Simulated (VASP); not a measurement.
# SnAs (Fm-3m) in VASP: band structure with r2SCAN

Aim: the band structure of SnAs with r2SCAN.

All numbers are computed with VASP 6.6.1; they aren't measurements. Logs are shortened: lines on timing, memory, paths and dates and some standing lists are left out, and cuts for length are marked.

## 1. The crystal as given

It takes space group Fm-3m (No. 225, cubic). Conventional cell: a = 5.751 Å, b = 5.751 Å, c = 5.751 Å, α = 90.00°, β = 90.00°, γ = 90.00°. Sn (site symmetry m-3m) has 6 As at 2.88 Å as nearest neighbours. As (site symmetry m-3m) has 6 Sn at 2.88 Å as nearest neighbours.

## 2. Band structure, r2SCAN

Input file INCAR:

```
PREC     = Accurate       # precision mode
ENCUT    = 520            # plane-wave cutoff, eV
EDIFF    = 1E-7           # SCF threshold, eV
ISMEAR   = 0              # smearing method
SIGMA    = 0.02           # smearing width, eV
LREAL    = F              # projectors in reciprocal space
LASPH    = T              # aspherical terms in the spheres
NELM     = 80             # most SCF steps
ALGO     = Normal         # electronic algorithm
ISIF     = 2              # what is computed and relaxed
LWAVE    = F              # write WAVECAR
LCHARG   = F              # write CHGCAR
METAGGA  = R2SCAN         # meta-GGA
LMIXTAU  = T            
NBANDS   = 16             # bands
```

Input file KPOINTS:

```
regular mesh
0
Gamma
  10 10 10
```

Input file POSCAR:

```
SnAs                                    
1.0
   -0.0000000000      2.8756891292      2.8756891292
    2.8756891292     -0.0000000000      2.8756891292
    2.8756891292      2.8756891292      0.0000000000
  Sn              As            
     1     1
Direct
     0.0000000000000000    0.0000000000000000    0.0000000000000000
     0.5000000000000000    0.5000000000000000    0.5000000000000000
```

Input file KPOINTS_OPT:

```
path GXWKGLUWLK,UX
10
line-mode
reciprocal
 0.0000000000  0.0000000000  0.0000000000  G
 0.5000000000  0.0000000000  0.5000000000  X

 0.5000000000  0.0000000000  0.5000000000  X
 0.5000000000  0.2500000000  0.7500000000  W

 0.5000000000  0.2500000000  0.7500000000  W
 0.3750000000  0.3750000000  0.7500000000  K

 0.3750000000  0.3750000000  0.7500000000  K
 0.0000000000  0.0000000000  0.0000000000  G

 0.0000000000  0.0000000000  0.0000000000  G
 0.5000000000  0.5000000000  0.5000000000  L

 0.5000000000  0.5000000000  0.5000000000  L
 0.6250000000  0.2500000000  0.6250000000  U

 0.6250000000  0.2500000000  0.6250000000  U
 0.5000000000  0.2500000000  0.7500000000  W

 0.5000000000  0.2500000000  0.7500000000  W
 0.5000000000  0.5000000000  0.5000000000  L

 0.5000000000  0.5000000000  0.5000000000  L
 0.3750000000  0.3750000000  0.7500000000  K

 0.6250000000  0.2500000000  0.6250000000  U
 0.5000000000  0.0000000000  0.5000000000  X
```

Potentials or basis: VASP PAW PBE potentials, release 64 (Sn_d, As).

Started as:

```console
> cat potpaw_PBE.64/Sn_d/POTCAR potpaw_PBE.64/As/POTCAR > POTCAR
> mpirun -np 1 vasp_std > vasp.out
```

OUTCAR:

```text
PREC = Accurate
   ENCUT = 520
   EDIFF = 1E-7
   ISMEAR = 0
   LREAL = F
   LASPH = T
   NELM = 80
   ISIF = 2
   METAGGA = R2SCAN

 ion  position               nearest neighbor table
   1  0.000  0.000  0.000-   2 2.88   2 2.88   2 2.88   2 2.88   2 2.88   2 2.88
   2  0.500  0.500  0.500-   1 2.88   1 2.88   1 2.88   1 2.88   1 2.88   1 2.88

  LATTYP: Found a face centered cubic cell.
 ALAT       =     5.7513782584

  Lattice vectors:

 A1 = (   0.0000000000,   2.8756891292,   2.8756891292)
 A2 = (   2.8756891292,   0.0000000000,   2.8756891292)
 A3 = (   2.8756891292,   2.8756891292,   0.0000000000)

Analysis of symmetry for initial positions (statically):
=====================================================================
 Subroutine PRICEL returns:
 Original cell was already a primitive cell.

 Routine SETGRP: Setting up the symmetry group for a
 face centered cubic supercell.

 Subroutine GETGRP returns: Found 48 space group operations
 (whereof 48 operations were pure point group operations)
 out of a pool of 48 trial point group operations.

The static configuration has the point symmetry O_h .

Analysis of symmetry for dynamics (positions and initial velocities):
=====================================================================
 Subroutine PRICEL returns:
 Original cell was already a primitive cell.

 Routine SETGRP: Setting up the symmetry group for a
 face centered cubic supercell.

 Subroutine GETGRP returns: Found 48 space group operations
 (whereof 48 operations were pure point group operations)
 out of a pool of 48 trial point group operations.

The dynamic configuration has the point symmetry O_h .

 Subroutine INISYM returns: Found 48 space group operations
 (whereof 48 operations are pure point group operations),
 and found     1 'primitive' translations

----------------------------------------------------------------------------------------

                                     Primitive cell

  volume of cell :      47.5615

  direct lattice vectors                    reciprocal lattice vectors
     0.000000000  2.875689129  2.875689129    -0.173871367  0.173871367  0.173871367
     2.875689129  0.000000000  2.875689129     0.173871367 -0.173871367  0.173871367
     2.875689129  2.875689129  0.000000000     0.173871367  0.173871367 -0.173871367

  length of vectors
     4.066838568  4.066838568  4.066838568     0.301154042  0.301154042  0.301154042

  position of ions in fractional coordinates (direct lattice)
     0.000000000  0.000000000  0.000000000
     0.500000000  0.500000000  0.500000000

  ion indices of the primitive-cell ions
   primitive index   ion index
                 1           1
                 2           2

----------------------------------------------------------------------------------------

 KPOINTS: regular mesh

Automatic generation of k-mesh.
 Grid dimensions read from file:
 generate k-points for:   10   10   10

 Generating k-lattice:

  Cartesian coordinates                     Fractional coordinates (reciprocal lattice)
    -0.017387137  0.017387137  0.017387137     0.100000000  0.000000000  0.000000000
     0.017387137 -0.017387137  0.017387137     0.000000000  0.100000000  0.000000000
     0.017387137  0.017387137 -0.017387137     0.000000000  0.000000000  0.100000000

  Length of vectors
     0.030115404  0.030115404  0.030115404

  Shift w.r.t. Gamma in fractional coordinates (k-lattice)
     0.000000000  0.000000000  0.000000000

 Subroutine IBZKPT returns following result:
 ===========================================

 Found     47 irreducible k-points:

 Following reciprocal coordinates:
            Coordinates               Weight
  0.000000  0.000000  0.000000      1.000000
  0.100000  0.000000  0.000000      8.000000
  0.200000  0.000000  0.000000      8.000000
  0.300000  0.000000  0.000000      8.000000
  0.400000  0.000000  0.000000      8.000000
  0.500000  0.000000  0.000000      4.000000
[... 16 lines left out ...]
  0.300000  0.300000  0.000000      6.000000
  0.400000  0.300000  0.000000     24.000000
 [... further k-points ...]
   k-points           NKPTS =     47   k-points in BZ     NKDIM =     47   number of bands    NBANDS=     16
   number of dos      NEDOS =    301   number of ions     NIONS =      2
   total plane-waves  NPLWV =  27000
   dimension x,y,z NGX =    30 NGY =   30 NGZ =   30
   dimension x,y,z NGXF=    60 NGYF=   60 NGZF=   60
   ions per type =               1   1
   NGX,Y,Z   is equivalent  to a cutoff of  12.26, 12.26, 12.26 a.u.
   NGXF,Y,Z  is equivalent  to a cutoff of  24.53, 24.53, 24.53 a.u.
 SYSTEM =  unknown system
   PREC   = accura    normal or accurate (medium, high low for compatibility)
   ISTART =      0    job   : 0-new  1-cont  2-samecut
   ICHARG =      2    charge: 1-file 2-atom 10-const
   ISPIN  =      1    spin polarized calculation?
   LNONCOLLINEAR =      F non collinear calculations
   LSORBIT =      F    spin-orbit coupling
   LASPH  =      T    aspherical Exc in radial PAW
   ENCUT  =  520.0 eV  38.22 Ry    6.18 a.u.   7.56  7.56  7.56*2*pi/ulx,y,z
   NELM   =     80;   NELMIN=  2; NELMDL= -5     # of ELM steps
   EDIFF  = 0.1E-06   stopping-criterion for ELM
   LREAL  =      F    real-space projection
   EDIFFG = 0.1E-05   stopping-criterion for IOM
   NSW    =      0    number of steps for IOM
   IBRION =     -1    ionic relax: 0-MD 1-quasi-New 2-CG
   NFREE  =      0    steps in history (QN), initial steepest desc. (CG)
   ISIF   =      2    stress and relaxation
   ISYM   =      2    0-nonsym 1-usesym 2-fastsym
   POTIM  = 0.5000    time-step for ionic-motion
   TEBEG  =    0.0;   TEEND  =   0.0 temperature during run
   PSTRESS=    0.0 pullay stress
   NELECT =      19.0000    total number of electrons
   NUPDOWN=      -1.0000    fix difference up-down
   EMIN   =  10.00;   EMAX   =-10.00  energy-range for DOS
   EFERMI =   0.00;   METHOD = LEGACY
   ISMEAR =     0;   SIGMA  =   0.02  broadening in eV -4-tet -1-fermi 0-gaus
   EFERMI_NEDOS =   21; number of points for ismear=-14 and -15
   IALGO  =     38    algorithm
   IMIX   =      4    mixing-type and parameters
     AMIX     =   0.40;   BMIX     =  1.00
     AMIX_MAG =   1.60;   BMIX_MAG =  1.00
  volume/ion in A,a.u.               =      23.78       160.48
  Fermi-wavevector in a.u.,A,eV,Ry     =   1.205704  2.278451 19.779096  1.453723
  Thomas-Fermi vector in A             =   2.341393
   LORBIT       =      0    0 simple, 1 ext, 2 COOP (PROOUT), +10 PAW based schemes
   METAGGA = R2SCAN    functional components
   LHFCALC =     F    Hartree Fock is set to
   AEXX    =    0.0000 exact exchange contribution
   IVDW    =     0    specifies the selected vdW correction
   LEPSILON=     F    determine dielectric tensor
   LRPA    =     F    only Hartree local field effects (RPA)
 non-spin polarized calculation
 Gauss-broadening in eV      SIGMA  =   0.02
  energy-cutoff  :      520.00
  volume of cell :       47.56
 maximum number of plane-waves:      1298
   NGX = 15   NGY = 15   NGZ = 15

 number of electron      18.9999989 magnetization

 Free energy of the ion-electron system (eV)
  ---------------------------------------------------
  ext. energy  EPLUGINS =         0.00000000
  ---------------------------------------------------
  free energy    TOTEN  =       -39.54691690 eV

  energy without entropy =      -39.54638712  energy(sigma->0) =      -39.54665201

 E-fermi :   6.9596     XC(G=0): -10.8996

 val. band max:        6.8689439155   @ k =  -0.3000   0.5000   0.2000
 cond. band min:       6.9626004551   @ k =   0.4000   0.2000   0.1000
 fundamental gap:      0.0936565396
 Fermi energy:         6.9596244202

 k-point     1 :       0.0000    0.0000    0.0000
  band No.  band energies     occupation
      1     -15.5098      2.00000
      2     -15.5098      2.00000
      3     -15.4924      2.00000
      4     -15.4923      2.00000
      5     -15.4923      2.00000
      6      -6.8737      2.00000
[... 8 lines left out ...]
     15      13.2130      0.00000
     16      13.2130      0.00000

 k-point     2 :       0.1000    0.0000    0.0000
  band No.  band energies     occupation
      1     -15.5108      2.00000
      2     -15.5108      2.00000
      3     -15.4920      2.00000
      4     -15.4907      2.00000
      5     -15.4907      2.00000
      6      -6.7506      2.00000
[... 8 lines left out ...]
     15      13.5114      0.00000
     16      13.5114      0.00000

 k-point     3 :       0.2000    0.0000    0.0000
  band No.  band energies     occupation
      1     -15.5142      2.00000
      2     -15.5142      2.00000
      3     -15.4911      2.00000
      4     -15.4857      2.00000
      5     -15.4857      2.00000
      6      -6.3883      2.00000
[... 8 lines left out ...]
     15      14.2638      0.00000
     16      14.2638      0.00000

 k-point     4 :       0.3000    0.0000    0.0000
  band No.  band energies     occupation
      1     -15.5189      2.00000
      2     -15.5189      2.00000
      3     -15.4901      2.00000
      4     -15.4789      2.00000
      5     -15.4789      2.00000
      6      -5.8167      2.00000
[... 8 lines left out ...]
     15      15.4344      0.00000
     16      15.4344      0.00000

 k-point     5 :       0.4000    0.0000    0.0000
  band No.  band energies     occupation
      1     -15.5230      2.00000
      2     -15.5229      2.00000
      3     -15.4893      2.00000
      4     -15.4732      2.00000
      5     -15.4732      2.00000
      6      -5.1405      2.00000
[... 8 lines left out ...]
     15      16.9486      0.00000
     16      16.9486      0.00000

 k-point     6 :       0.5000    0.0000    0.0000
  band No.  band energies     occupation
      1     -15.5245      2.00000
      2     -15.5245      2.00000
      3     -15.4889      2.00000
      4     -15.4710      2.00000
      5     -15.4710      2.00000
      6      -4.7524      2.00000
[... 8 lines left out ...]
     15      18.2647      0.00000
     16      18.2647      0.00000
[... 267 lines left out ...]
 k-point    21 :      -0.3000    0.2000    0.0000
  band No.  band energies     occupation
      1     -15.5261      2.00000
      2     -15.5201      2.00000
      3     -15.4848      2.00000
      4     -15.4760      2.00000
      5     -15.4751      2.00000
      6      -5.0002      2.00000
[... 8 lines left out ...]
     15      15.4295      0.00000
     16      17.6599      0.00000

 k-point    22 :      -0.2000    0.2000    0.0000
  band No.  band energies     occupation
      1     -15.5201      2.00000
      2     -15.5192      2.00000
      3     -15.4883      2.00000
      4     -15.4807      2.00000
      5     -15.4768      2.00000
      6      -5.6246      2.00000
[... 8 lines left out ...]
     15      14.7110      0.00000
     16      17.8825      0.00000

 k-point    23 :       0.3000    0.3000    0.0000
  band No.  band energies     occupation
      1     -15.5415      2.00000
      2     -15.5007      2.00000
      3     -15.5005      2.00000
      4     -15.4717      2.00000
      5     -15.4717      2.00000
      6      -5.4677      2.00000
[... 8 lines left out ...]
     15      17.2805      0.00000
     16      18.3260      0.00000

 k-point    24 :       0.4000    0.3000    0.0000
  band No.  band energies     occupation
      1     -15.5477      2.00000
      2     -15.5010      2.00000
      3     -15.5003      2.00000
      4     -15.4681      2.00000
      5     -15.4670      2.00000
      6      -4.9726      2.00000
[... 8 lines left out ...]
     15      18.4294      0.00000
     16      19.2456      0.00000

 [... further k-points ...]

------------------------ aborting loop because EDIFF is reached ----------------------------------------

  FORCE on cell =-STRESS in cart. coord.  units (eV):
  Direction    XX          YY          ZZ          XY          YZ          ZX
  --------------------------------------------------------------------------------------
  -------------------------------------------------------------------------------------
  Total       -0.0033539     -0.0033539     -0.0033539     -0.0000000     -0.0000000      0.0000000
  in kB       -0.1129793     -0.1129793     -0.1129793     -0.0000000     -0.0000000      0.0000000
  external PRESSURE =      -0.1129793 kB  Pullay stress =       0.0000000 kB

 VOLUME and BASIS-vectors are now :
 -----------------------------------------------------------------------------
  energy-cutoff  :      520.00
  volume of cell :       47.56
      direct lattice vectors                 reciprocal lattice vectors
     0.000000000  2.875689129  2.875689129    -0.173871367  0.173871367  0.173871367
     2.875689129  0.000000000  2.875689129     0.173871367 -0.173871367  0.173871367
     2.875689129  2.875689129  0.000000000     0.173871367  0.173871367 -0.173871367

 POSITION                                       TOTAL-FORCE (eV/Angst)
 -----------------------------------------------------------------------------------
      0.00000      0.00000      0.00000        -0.000000     -0.000000     -0.000000
      2.87569      2.87569      2.87569         0.000000      0.000000      0.000000
 -----------------------------------------------------------------------------------
    total drift:                               -0.000000      0.000000      0.000000

  FREE ENERGIE OF THE ION-ELECTRON SYSTEM (eV)
  ---------------------------------------------------
  free  energy   TOTEN  =       -39.5469169033 eV

  energy  without entropy=      -39.5463871203  energy(sigma->0) =      -39.54665201
```

Wall time 3.8 min (1 thread of Intel Xeon Platinum 8488C (Sapphire Rapids), shared host); peak memory 0.19 GiB.

What came out:

* Free energy: -39.5469 eV
* Pressure: 0.0 GPa
* Band gap along the path: none (metal or under the smearing width)

Levels at the corners of the path, in eV from the Fermi level:
| point | band 7 | band 8 | band 9 | band 10 | band 11 | band 12 | band 13 | band 14 |
| --- | --- | --- | --- | --- | --- | --- | --- | --- |
| Γ | -2.72 | -1.41 | -1.41 | -1.41 | 5.58 | 5.58 | 5.58 | 6.25 |
| X | -6.14 | -5.81 | -3.63 | -3.63 | 2.97 | 7.72 | 7.72 | 9.38 |
| X | -6.14 | -5.81 | -3.63 | -3.63 | 2.97 | 7.72 | 7.72 | 9.38 |
| W | -7.42 | -5.14 | -5.14 | 0.73 | 2.17 | 6.25 | 6.25 | 9.11 |
| W | -7.42 | -5.14 | -5.14 | 0.73 | 2.17 | 6.25 | 6.25 | 9.11 |
| K | -7.56 | -5.61 | -2.97 | -1.97 | 4.73 | 5.05 | 6.38 | 8.01 |
| K | -7.56 | -5.61 | -2.97 | -1.97 | 4.73 | 5.05 | 6.38 | 8.01 |
| Γ | -2.72 | -1.41 | -1.41 | -1.41 | 5.58 | 5.58 | 5.58 | 6.25 |
| Γ | -2.72 | -1.41 | -1.41 | -1.41 | 5.58 | 5.58 | 5.58 | 6.25 |
| L | -8.90 | -0.90 | -0.90 | 1.02 | 1.29 | 1.29 | 2.44 | 10.32 |
| L | -8.90 | -0.90 | -0.90 | 1.02 | 1.29 | 1.29 | 2.44 | 10.32 |
| U | -7.56 | -5.61 | -2.97 | -1.97 | 4.73 | 5.05 | 6.38 | 8.01 |
| U | -7.56 | -5.61 | -2.97 | -1.97 | 4.73 | 5.05 | 6.38 | 8.01 |
| W | -7.42 | -5.14 | -5.14 | 0.73 | 2.17 | 6.25 | 6.25 | 9.11 |
| W | -7.42 | -5.14 | -5.14 | 0.73 | 2.17 | 6.25 | 6.25 | 9.11 |
| L | -8.90 | -0.90 | -0.90 | 1.02 | 1.29 | 1.29 | 2.44 | 10.32 |
| L | -8.90 | -0.90 | -0.90 | 1.02 | 1.29 | 1.29 | 2.44 | 10.32 |
| K | -7.56 | -5.61 | -2.97 | -1.97 | 4.73 | 5.05 | 6.38 | 8.01 |
| U | -7.56 | -5.61 | -2.97 | -1.97 | 4.73 | 5.05 | 6.38 | 8.01 |
| X | -6.14 | -5.81 | -3.63 | -3.63 | 2.97 | 7.72 | 7.72 | 9.38 |

Caveat: the PAW data sets were made with another functional, which shifts forces and pressure a little; spin-orbit coupling is left out, which moves the levels of the heavy elements.
